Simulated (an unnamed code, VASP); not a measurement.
**TiSi2 (Zhiqinite): VASP beside the unnamed code**

Aim: how closely do two programs agree when they are given the same cell, functional and k mesh? The structure shown is the end of the unnamed-code relaxation below.

Method: plane waves, with VASP 6.6.1 beside it; PBEsol, in the unnamed code.

### 1. The structure

It takes space group Fddd (No. 70, orthorhombic). The conventional cell has a = 4.591 Å, b = 7.849 Å, c = 8.264 Å, α = 90.00°, β = 90.00°, γ = 90.00°. Nearest to Si lie 5 Si at 2.44 to 2.66 Å and 5 Ti at 2.46 to 2.64 Å. Nearest to Ti lie 10 Si at 2.46 to 2.64 Å. Farther neighbours are not listed.

### 2. The unnamed code: relaxation, PBEsol

The unnamed code runs on its PAW soft_1 files.

This run makes the geometry at which the two programs are then compared.

input.yaml

```yaml
crystal:
  lattice:
    - [0.0, 3.9287530876, 4.126730497]
    - [2.2958650125, 0.0, 4.126730497]
    - [2.2958650125, 3.9287530876, 0.0]
  atoms:
    - { symbol: Si, position: [0.0858420391, 0.4141579609, 0.0858420391] }
    - { symbol: Si, position: [0.4141579609, 0.0858420391, 0.4141579609] }
    - { symbol: Si, position: [0.1641579609, 0.8358420391, 0.1641579609] }
    - { symbol: Si, position: [0.8358420391, 0.1641579609, 0.8358420391] }
    - { symbol: Ti, position: [0.75, 0.75, 0.75] }
    - { symbol: Ti, position: [0.5, 0.5, 0.5] }
kpoints:
  mp_grid: { grid: [12, 12, 12] }
hamiltonian:
  xc: pbesol
  pseudopotentials: { kind: paw, paw: { folder: soft_1 }, xc_functional: pbe }
scf:
  occupations: { method: methfessel_paxton, width: 0.2 }
output:
  forces: true
  stress: true
  eigenvalues: true
relax:
  adjacent_minimum: "off"
  f_tol: 0.001
  max_steps: 60
  cell: { stress_tol: 0.01, fix: [volume] }
```

The run is started by

```
$ dft run input.yaml --threads 4 --pin off --max-ram 16384MiB --backend cpu --events-out ev --progress --plain --runs-dir out
```

Numbers of over 12 decimals in the logs are rounded to 6 here.

Log:

```text
Engine: dft, x86_64-unknown-linux-gnu
Pseudopotentials: kind: paw
Pseudopotential: Si, paw, valence charge 4, recommended cutoff 420 eV (normal), soft_1/Si.paw
Pseudopotential: Ti, paw, valence charge 12, recommended cutoff 420 eV (normal), soft_1/Ti.paw
Functional definition: PBEsol
  exchange = pbesol_x
  correlation = pbesol_c
Crystal: 6 atoms, lattice volume = 74.445 Å³
Basis set: ecut = 420 eV, 1459 PW (Γ), exchange–correlation on 80×64×64 points (8 copies of the dense FFT grid, shifted against one another)
Bands: 26, of which v1, the nominal top of the filled ones, is band 20 counted from 1 (19 counted from 0)
Symmetry: 8 space group operations
Space group: Fddd (ITA 70), of the structure as read, at distance tolerance 4.2e-5 Å
k-points: 280 of 1728
Non-local potential: Si, projectors of the file, l = 0: 2, l = 1: 2, l = 2: 1
Non-local potential: Ti, projectors of the file, l = 0: 3, l = 1: 2, l = 2: 3, l = 3: 1
PAW form: soft (Blöchl's): semilocal exchange-correlation on the pseudo side does not see the compensation charge
PAW frozen core: Si, regenerated for the run's functional, and the local potential with it (the file was generated under x = pbe(κ = 0.804, μ = 0.219515), c = pbe(β = 0.066725))
PAW frozen core: Ti, regenerated for the run's functional, and the local potential with it (the file was generated under x = pbe(κ = 0.804, μ = 0.219515), c = pbe(β = 0.066725))
PAW one-centre angular grid: Si, 110 points (default); XC on 64 Gauss nodes
PAW one-centre angular grid: Ti, 590 points (default); XC on 64 Gauss nodes
Initial density: superposition of atomic densities (chi_scale 0.1, normalization cell, long waves kept (reshape's long-wave potential 0.00 eV rms))
Initial wavefunctions: pseudopotential atomic-orbital guess
Functional: x = pbesol(κ = 0.804, μ = 0.123457), c = pbesol(β = 0.046)
SCF iter   1: F=—  HF=-7438.088272 eV  |F-HF|=—  |Δ(HF+E_count)|=         —  Δρ=4.16e-2  dr2=2.18e0  ethr=3.10e-3  ⟨swp⟩=6.2  Hψ=34323  notcnv=0
preconditioner: auto → Kerker (q_TF=auto, 2.460 Å⁻¹)  [metal: Δε(μ)=0.005 eV  Ē_g=6.866 eV  σ=0.200 eV  W_gap=0.02  n_scr=16 (ndim 8)  ℏωp=21.1 eV  f_vac=0.000  D(μ)=1.72/eV (n_scr^D=12)]
SCF iter   2: F=—  HF=-7437.617390 eV  |F-HF|=—  |Δ(HF+E_count)|=   4.71e-1  S|Δr|=    0.00e0  Δρ=2.58e-2  dr2=7.82e-1  ethr=3.10e-3  ⟨swp⟩=1.7  Hψ=9876  notcnv=0  defer=98
SCF iter   3: F=—  HF=-7437.332478 eV  |F-HF|=—  |Δ(HF+E_count)|=   2.85e-1  S|Δr|=    0.00e0  Δρ=2.36e-3  dr2=3.58e-3  ethr=1.95e-3  ⟨swp⟩=2.1  Hψ=11861  notcnv=0  defer=101
SCF iter   4: F=—  HF=-7437.331178 eV  |F-HF|=—  |Δ(HF+E_count)|=   1.30e-3  S|Δr|=    0.00e0  Δρ=7.23e-4  dr2=3.76e-4  ethr=8.94e-6  ⟨swp⟩=2.1  Hψ=11480  notcnv=0  defer=156
SCF iter   5: F=—  HF=-7437.331107 eV  |F-HF|=—  |Δ(HF+E_count)|=   7.16e-5  S|Δr|=    0.00e0  Δρ=1.17e-4  dr2=7.61e-6  ethr=9.41e-7  ⟨swp⟩=2.2  Hψ=9549  notcnv=0  defer=156
SCF iter   6: F=—  HF=-7437.331102 eV  |F-HF|=—  |Δ(HF+E_count)|=   4.37e-6  S|Δr|=    0.00e0  Δρ=2.05e-5  dr2=2.48e-7  ethr=1.90e-8  ⟨swp⟩=2.6  Hψ=10816  notcnv=0  defer=271
SCF iter   7: F=-7437.331102 eV  HF=-7437.331102 eV  |F-HF|=3.27e-9  |Δ(HF+E_count)|=   5.70e-8  S|Δr|=    0.00e0  Δρ=3.45e-6  dr2=7.37e-9  ethr=2.50e-10  ⟨swp⟩=9.5  Hψ=32115  notcnv=0
SCF 1 converged in 7 iterations: F = -7437.331102 eV  dr2 = 7.37e-9
  greatest PAW one-centre occupation: 0.998 electrons in one spin orbital (limit 2), on the Ti atom at site 5 (counted from 0), in its partial waves of l = 0
relax step   1: F+E_penalty+E_count = -7437.33110242 eV  Δ(F+E_penalty+E_count) = +0.000e0 eV  max|allowed force component| = 1.104e-2 eV/Å  Δτ_max = 0.0000 Å  P = +20.062 GPa  Ω = 74.445 Å³  fix = [volume]  reactions: volume +20.062 GPa  (7 SCF iters, dr2 threshold 1.00e-7 eV, accepted)
[...]
relax step   3: F+E_penalty+E_count = -7437.33146016 eV  Δ(F+E_penalty+E_count) = -8.696e-6 eV  max|allowed force component| = 1.111e-3 eV/Å  Δτ_max = 0.0001 Å  P = +19.992 GPa  Ω = 74.445 Å³  energy of the carried Pulay correction = +4.774e-18 eV  fix = [volume]  reactions: volume +19.992 GPa  (3 SCF iters, dr2 threshold 2.63e-8 eV, accepted)
[...]
relax step   4: F+E_penalty+E_count = -7437.33146003 eV  Δ(F+E_penalty+E_count) = +1.336e-7 eV  max|allowed force component| = 1.535e-3 eV/Å  Δτ_max = 0.0003 Å  P = +19.991 GPa  Ω = 74.445 Å³  fix = [volume]  (4 SCF iters, dr2 threshold 4.97e-10 eV, rejected (line search))
[...]
relax step   5: F+E_penalty+E_count = -7437.33146060 eV  Δ(F+E_penalty+E_count) = -4.388e-7 eV  max|allowed force component| = 2.530e-4 eV/Å  Δτ_max = 0.0001 Å  P = +19.993 GPa  Ω = 74.445 Å³  fix = [volume]  reactions: volume +19.993 GPa  (6 SCF iters, accepted)
[...]
relax step   6: F+E_penalty+E_count = -7437.33146094 eV  Δ(F+E_penalty+E_count) = -3.407e-7 eV  max|allowed force component| = 2.532e-4 eV/Å  Δτ_max = 0.0000 Å  P = +19.993 GPa  Ω = 74.445 Å³  fix = [volume]  reactions: volume +19.993 GPa  stress off target by 3.35e-3 GPa on what of the cell is left free  SCF on the basis re-selected at this cell (its energy is not comparable with the rows above)  (5 SCF iters)
basis re-selected at this cell: Δ(F+E_penalty+E_count) = -3.407e-7 eV, ΔP = +0.000 GPa vs the last step (what re-selecting the basis moved, of the pressure what is left beyond the Pulay correction that the steps carried, after the strain that the cell walked since its last selection, with what the two solves' SCF thresholds leave and, on support functions, any second-order correction that the steps lacked; it is no m [...]
SCF converged after 5 iterations
Stability not checked: this state was not tested for a lower state beside it, because cold or Methfessel-Paxton smearing, or corrected tetrahedra, fill the levels in a way that the test cannot read (fill_not_monotonic; see scf.lower_state_search)
Free energy (F): -7437.331461 eV
Harris-Foulkes:  -7437.331461 eV  (|F-HF|=1.82e-12)
Internal energy: -7437.331954 eV  (E = F + TS)
E sigma→0 (E₀):  -7437.331584 eV
Entropy (-TS):   0.000493 eV (0.082 meV/atom)
Fermi energy:    14.314780 eV
--- Per-component energies (eV) ---
  E_band       = -143.143743
  E_kinetic    = 753.825414
  E_local      = -2006.444643  (includes V_loc(G=0)·N_el)
  E_nonlocal   = 218.303084
  E_hartree    = 874.062302
  E_xc         = -469.046211
  E_vxc        = -500.716393  (∫ρ·V_xc dr)
  E_paw        = -4027.512140  (= ΣΔE_a)
  E_vpaw       = -356.235794  (= ΣTr[D̂ρ^β])
  E_aug_tail   = -0.000001  (compensation charges beyond the density's cutoff)
  E_ewald      = -2780.924772
  E_core_change = 0.405012  (= ΣΔE_core)
  E_smearing   = 0.000493  (= −TS)
  E_closure    = 0.000000  (closes the sum)
  Σ components = -7437.331461   (vs F -7437.331461, Δ=0.00e0)
--- Forces (eV/Å), atoms counted from 1 ---
  atom   1  Si     0.00000000    -0.00025316     0.00000000
  atom   2  Si     0.00000000     0.00025316     0.00000000
  atom   3  Si     0.00000000     0.00025316     0.00000000
  atom   4  Si     0.00000000    -0.00025316     0.00000000
  atom   5  Ti     0.00000000     0.00000000     0.00000000
  atom   6  Ti     0.00000000    -0.00000000     0.00000000
  max |Σ_I F_I| component: 1.39e-17 eV/Å
--- Stress (GPa, compression-positive) ---
       19.996052      -0.000000      -0.000000
       -0.000000      19.991276       0.000000
       -0.000000       0.000000      19.990788
  P = ⅓ Tr σ = 19.9927 GPa (199.927 kbar)
--- Band table (eV; the first three rows and the last of 280) ---
  k-point 0: bands = [... 16 lower, 11.7775, 12.3563, 12.5635, 12.9360, 13.2536, 16.6655, 17.9171, 18.1235, ... 2 higher]
  k-point 1: bands = [... 16 lower, 11.7911, 12.2774, 12.7926, 12.9388, 13.2427, 16.5742, 17.9555, 18.0982, ... 2 higher]
  k-point 2: bands = [... 16 lower, 12.1716, 12.3136, 13.0105, 13.0809, 13.3482, 16.3192, 17.7188, 17.7908, ... 2 higher]
  k-point 279: bands = [... 16 lower, 12.7682, 12.7682, 13.1758, 13.1758, 15.0670, 15.0670, 18.0336, 18.0336, ... 2 higher]
--- Relaxed structure (5 steps of the walk, 4 accepted, 1 SCFs on fresh bases) ---
  F+E_penalty+E_count = -7437.33146094 eV   max|allowed force component| = 2.532e-4 eV/Å   (the final SCF, on the basis selected at the relaxed cell)
  cell:  # Å, volume = 74.4453 Å³
    - [0, 3.924522, 4.132048]
    - [2.295383, 0, 4.132048]
    - [2.295383, 3.924522, 0]
  atoms:
    - { symbol: Si, position: [0.085744, 0.414256, 0.085744] }
    - { symbol: Si, position: [0.414256, 0.085744, 0.414256] }
    - { symbol: Si, position: [0.164256, 0.835744, 0.164256] }
    - { symbol: Si, position: [0.835744, 0.164256, 0.835744] }
    - { symbol: Ti, position: [0.750000, 0.750000, 0.75] }
    - { symbol: Ti, position: [0.5, 0.5, 0.5] }
```

Elapsed: 17 s, on 4 threads of AMD EPYC 9R45 (Zen 5), shared host; peak memory 0.79 GiB.

### 3. VASP: single point, PBEsol, pair 1

The same cell, functional, mesh and smearing now go to VASP, with its own data sets.

Lines of VASP's logs that name or quote its potential files are left out.

INCAR

```
SYSTEM = TiSi2
PREC = Accurate
ENCUT = 500
EDIFF = 1E-06
NELM = 120
ISMEAR = 1
SIGMA = 0.2
LREAL = .FALSE.
ALGO = Normal
GGA = PS
NBANDS = 26
LASPH = .TRUE.
LORBIT = 11
LWAVE = .FALSE.
LCHARG = .FALSE.
ISIF = 2
GGA_COMPAT = .FALSE.
KPAR = 2
```

POSCAR

```
TiSi2
1.0
    0.0000000000      3.9245221520      4.1320478308
    2.2953825074      0.0000000000      4.1320478308
    2.2953825074      3.9245221520      0.0000000000
Si Ti
4 2
Direct
    0.0857440610      0.4142559390      0.0857440610
    0.4142559390      0.0857440610      0.4142559390
    0.1642559390      0.8357440610      0.1642559390
    0.8357440610      0.1642559390      0.8357440610
    0.7500000000      0.7500000000      0.7500000000
    0.5000000000      0.5000000000      0.5000000000
```

KPOINTS

```
Automatic mesh
0
Gamma
12 12 12
0 0 0
```

Potentials, in the order of the species: Si and Ti_sv (PBE family, release 64).

The run is started by

```
$ mpirun -np 2 vasp_std
```

Log:

```text
[banner, memory and clock lines left out]
running    2 mpi-ranks, on    1 nodes
 distrk:  each k-point on    1 cores,    2 groups
 distr:  one band on    1 cores,    1 groups

 POSCAR found type information on POSCAR SiTi
 POSCAR found :  2 types and       6 ions
|                                                                             |
|               ----> ADVICE to this user running VASP <----                  |
|                                                                             |
|     You enforced a specific xc type in the INCAR file but a different       |
|     [... a line on the potential file left out ...]
|     I HOPE YOU KNOW WHAT YOU ARE DOING!                                     |
|                                                                             |

 LDA part: xc-table for (Slater+PW92), standard interpolation
 POSCAR, INCAR and KPOINTS ok, starting setup
 FFT: planning ... GRIDC
 FFT: planning ... GRID_SOFT
 FFT: planning ... GRID
 WAVECAR not read
 entering main loop
       N       E                     dE             d eps       ncg     rms          rms(c)
DAV:   1     0.389890349200E+03    0.38989E+03   -0.18880E+04 14568   0.163E+03
DAV:   2     0.228896204068E+01   -0.38760E+03   -0.38098E+03 14582   0.470E+02
DAV:   3    -0.432788885288E+02   -0.45568E+02   -0.44713E+02 25842   0.133E+02
DAV:   4    -0.462626113163E+02   -0.29837E+01   -0.29738E+01 19792   0.320E+01
DAV:   5    -0.464359454471E+02   -0.17333E+00   -0.17330E+00 23026   0.668E+00    0.228E+01
DAV:   6    -0.435904393554E+02    0.28455E+01   -0.29778E+01 20596   0.440E+01    0.761E+00
DAV:   7    -0.432588044597E+02    0.33163E+00   -0.46942E+00 19450   0.172E+01    0.626E+00
DAV:   8    -0.432007675034E+02    0.58037E-01   -0.49602E-01 21452   0.593E+00    0.872E-01
DAV:   9    -0.431999009079E+02    0.86660E-03   -0.71471E-02 19852   0.228E+00    0.551E-01
DAV:  10    -0.432009403637E+02   -0.10395E-02   -0.33761E-03 20250   0.477E-01    0.211E-01
DAV:  11    -0.432010208042E+02   -0.80440E-04   -0.15279E-03 22996   0.321E-01    0.114E-01
DAV:  12    -0.432010114170E+02    0.93872E-05   -0.48141E-04 20142   0.190E-01    0.246E-02
DAV:  13    -0.432010074387E+02    0.39783E-05   -0.40181E-05 19318   0.620E-02    0.128E-02
DAV:  14    -0.432010065686E+02    0.87010E-06   -0.31817E-06 17816   0.153E-02
   1 F= -.43201007E+02 E0= -.43201175E+02  d E =0.506611E-03
```

Parts of OUTCAR (step 3):

```text
ion  position               nearest neighbor table
   1  0.086  0.414  0.086-   3 2.44   3 2.44   6 2.46   6 2.46   2 2.58   5 2.63   5 2.63   5 2.64
                             2 2.66   2 2.66   4 3.07   4 3.07   4 3.07   4 3.07
   2  0.414  0.086  0.414-   4 2.44   4 2.44   6 2.46   6 2.46   1 2.58   5 2.63   5 2.63   5 2.64
                             1 2.66   1 2.66   3 3.07   3 3.07   3 3.07   3 3.07
   3  0.164  0.836  0.164-   1 2.44   1 2.44   5 2.46   5 2.46   4 2.58   6 2.63   6 2.63   6 2.64
                             4 2.66   4 2.66   2 3.07   2 3.07   2 3.07   2 3.07
   4  0.836  0.164  0.836-   2 2.44   2 2.44   5 2.46   5 2.46   3 2.58   6 2.63   6 2.63   6 2.64
                             3 2.66   3 2.66   1 3.07   1 3.07   1 3.07   1 3.07
   5  0.750  0.750  0.750-   4 2.46   3 2.46   4 2.46   3 2.46   2 2.63   2 2.63   1 2.63   1 2.63
                             1 2.64   2 2.64
   6  0.500  0.500  0.500-   1 2.46   2 2.46   1 2.46   2 2.46   3 2.63   3 2.63   4 2.63   4 2.63
                             3 2.64   4 2.64

  LATTYP: Found a face centered orthorhombic cell.
 ALAT       =     4.5907650148
 B/A-ratio  =     1.7097464755
 C/A-ratio  =     1.8001565393

 Subroutine GETGRP returns: Found  8 space group operations
 (whereof  4 operations were pure point group operations)

The static configuration has the point symmetry D_2 .
 The point group associated with its full space group is D_2h.

 Found    280 irreducible k-points:

   k-points           NKPTS =    280   k-points in BZ     NKDIM =    280   number of bands    NBANDS=     26

   dimension x,y,z NGX =    42 NGY =   36 NGZ =   36
   dimension x,y,z NGXF=    84 NGYF=   72 NGZF=   72

   ENCUT  =  500.0 eV  36.75 Ry    6.06 a.u.  10.39  8.62  8.29*2*pi/ulx,y,z

   NELECT =      40.0000    total number of electrons

 k-points in reciprocal lattice and weights: Automatic mesh
   0.00000000  0.00000000  0.00000000       0.001
   0.08333333 -0.00000000 -0.00000000       0.005
   0.16666667 -0.00000000  0.00000000       0.005
   0.25000000 -0.00000000 -0.00000000       0.005
   0.33333333 -0.00000000 -0.00000000       0.005
   0.41666667 -0.00000000 -0.00000000       0.005
   0.50000000 -0.00000000 -0.00000000       0.002
   0.08333333  0.08333333  0.00000000       0.001
   0.16666667  0.08333333 -0.00000000       0.005
[...]
-0.08333333  0.41666667  0.50000000       0.001
   0.00000000  0.50000000  0.50000000       0.001

 average (electrostatic) potential at core
       1 -77.1214       2 -77.1214       3 -77.1214       4 -77.1214       5 -67.8974
       6 -67.8974

 E-fermi :  11.6048

 k-point     1 :       0.0000    0.0000    0.0000
  band No.  band energies     occupation
    ...
     17       9.0669      2.00000
     18       9.6509      2.00000
     19       9.8580      2.00000
     20      10.2299      2.00000
     21      10.5477      2.00000
     22      13.9481     -0.00000
     23      15.1951     -0.00000
     24      15.4033     -0.00000
     25      15.6622      0.00000
     26      15.8483      0.00000

 k-point     2 :       0.0833   -0.0000   -0.0000
  band No.  band energies     occupation
    ...
     17       9.0860      2.00000
     18       9.5710      2.00000
     19      10.0861      2.00000
     20      10.2324      2.00000
     21      10.5367      2.00000
     22      13.8573     -0.00000
     23      15.2380     -0.00000
     24      15.3774     -0.00000
     25      15.5060     -0.00000
     26      15.6969      0.00000

 k-point     3 :       0.1667   -0.0000    0.0000
  band No.  band energies     occupation
    ...
     17       9.4662      2.00000
     18       9.6055      2.00000
     19      10.3038      2.00000
     20      10.3742      2.00000
     21      10.6409      2.00000
     22      13.6033     -0.00000
     23      15.0034     -0.00000
     24      15.0739     -0.00000
     25      15.2712     -0.00000
     26      15.4226     -0.00000

  Total        9.3384214      9.3284262      9.3785034      0.0000000      0.0000000      0.0000000
  in kB      200.9772324    200.7621199    201.8398582      0.0000000      0.0000000      0.0000000
  external PRESSURE =     201.1930702 kB  Pullay stress =       0.0000000 kB

  energy-cutoff  :      500.00
  volume of cell :       74.45
      direct lattice vectors                 reciprocal lattice vectors
     0.000000000  3.924522152  4.132047831    -0.217828618  0.127404046  0.121005376
     2.295382507  0.000000000  4.132047831     0.217828618 -0.127404046  0.121005376
     2.295382507  3.924522152  0.000000000     0.217828618  0.127404046 -0.121005376

 POSITION                                       TOTAL-FORCE (eV/Angst)
 -----------------------------------------------------------------------------------
      1.14769      0.67301      2.06602         0.000000     -0.002201      0.000000
      1.14769      3.25151      2.06602         0.000000      0.002201      0.000000
      2.29538      1.28925      4.13205        -0.000000      0.002201     -0.000000
      2.29538      6.55979      4.13205        -0.000000     -0.002201     -0.000000
      3.44307      5.88678      6.19807         0.000000      0.000000     -0.000000
      2.29538      3.92452      4.13205        -0.000000     -0.000000      0.000000
 -----------------------------------------------------------------------------------
    total drift:                               -0.000000     -0.000000      0.000000

  FREE ENERGIE OF THE ION-ELECTRON SYSTEM (eV)
  ---------------------------------------------------
  free  energy   TOTEN  =       -43.2010065686 eV

  energy  without entropy=      -43.2015131796  energy(sigma->0) =      -43.20117544

 total charge
# of ion       s       p       d       tot
------------------------------------------
    1        0.770   0.932   0.000   1.703
    2        0.770   0.932   0.000   1.703
    3        0.770   0.932   0.000   1.703
    4        0.770   0.932   0.000   1.703
    5        2.200   6.220   2.214  10.634
    6        2.200   6.220   2.214  10.634
--------------------------------------------------
tot          7.481  16.170   4.428  28.079

[... 3 further parts left out ...]
```

The run ends at a pressure of 20.12 GPa, with forces up to 0.0022 eV/Å.

### 4. Comparison

Known differences besides the potentials themselves: the cutoff is 420 eV in the unnamed code and 500 eV in VASP; the unnamed code makes its cores anew for this functional, VASP keeps those of its PBE data sets; the unnamed code's pressure holds a Pulay correction, VASP's none. Total energies have different zeros and are not compared.

Compared:

| quantity | unnamed code | VASP | difference |
| --- | --- | --- | --- |
| pressure (GPa) | 19.99 | 20.12 | -0.13 |

(Part 1 of 2 ends here.)

[Lines on the potential files, build, host, timing and source positions are cut from VASP's logs without a mark.]

[Logs are printed without paths, hosts, clocks, repeated set-up lines and the standing remarks that a program may print on its own settings, such as how far it seeks lower states.]

[Hosts, paths, dates, database ids (printed as entryN), source tags and the programs' standing remarks are cut or masked in the printed files.]

[VASP runs that did not converge can be left out without a line of their own.]
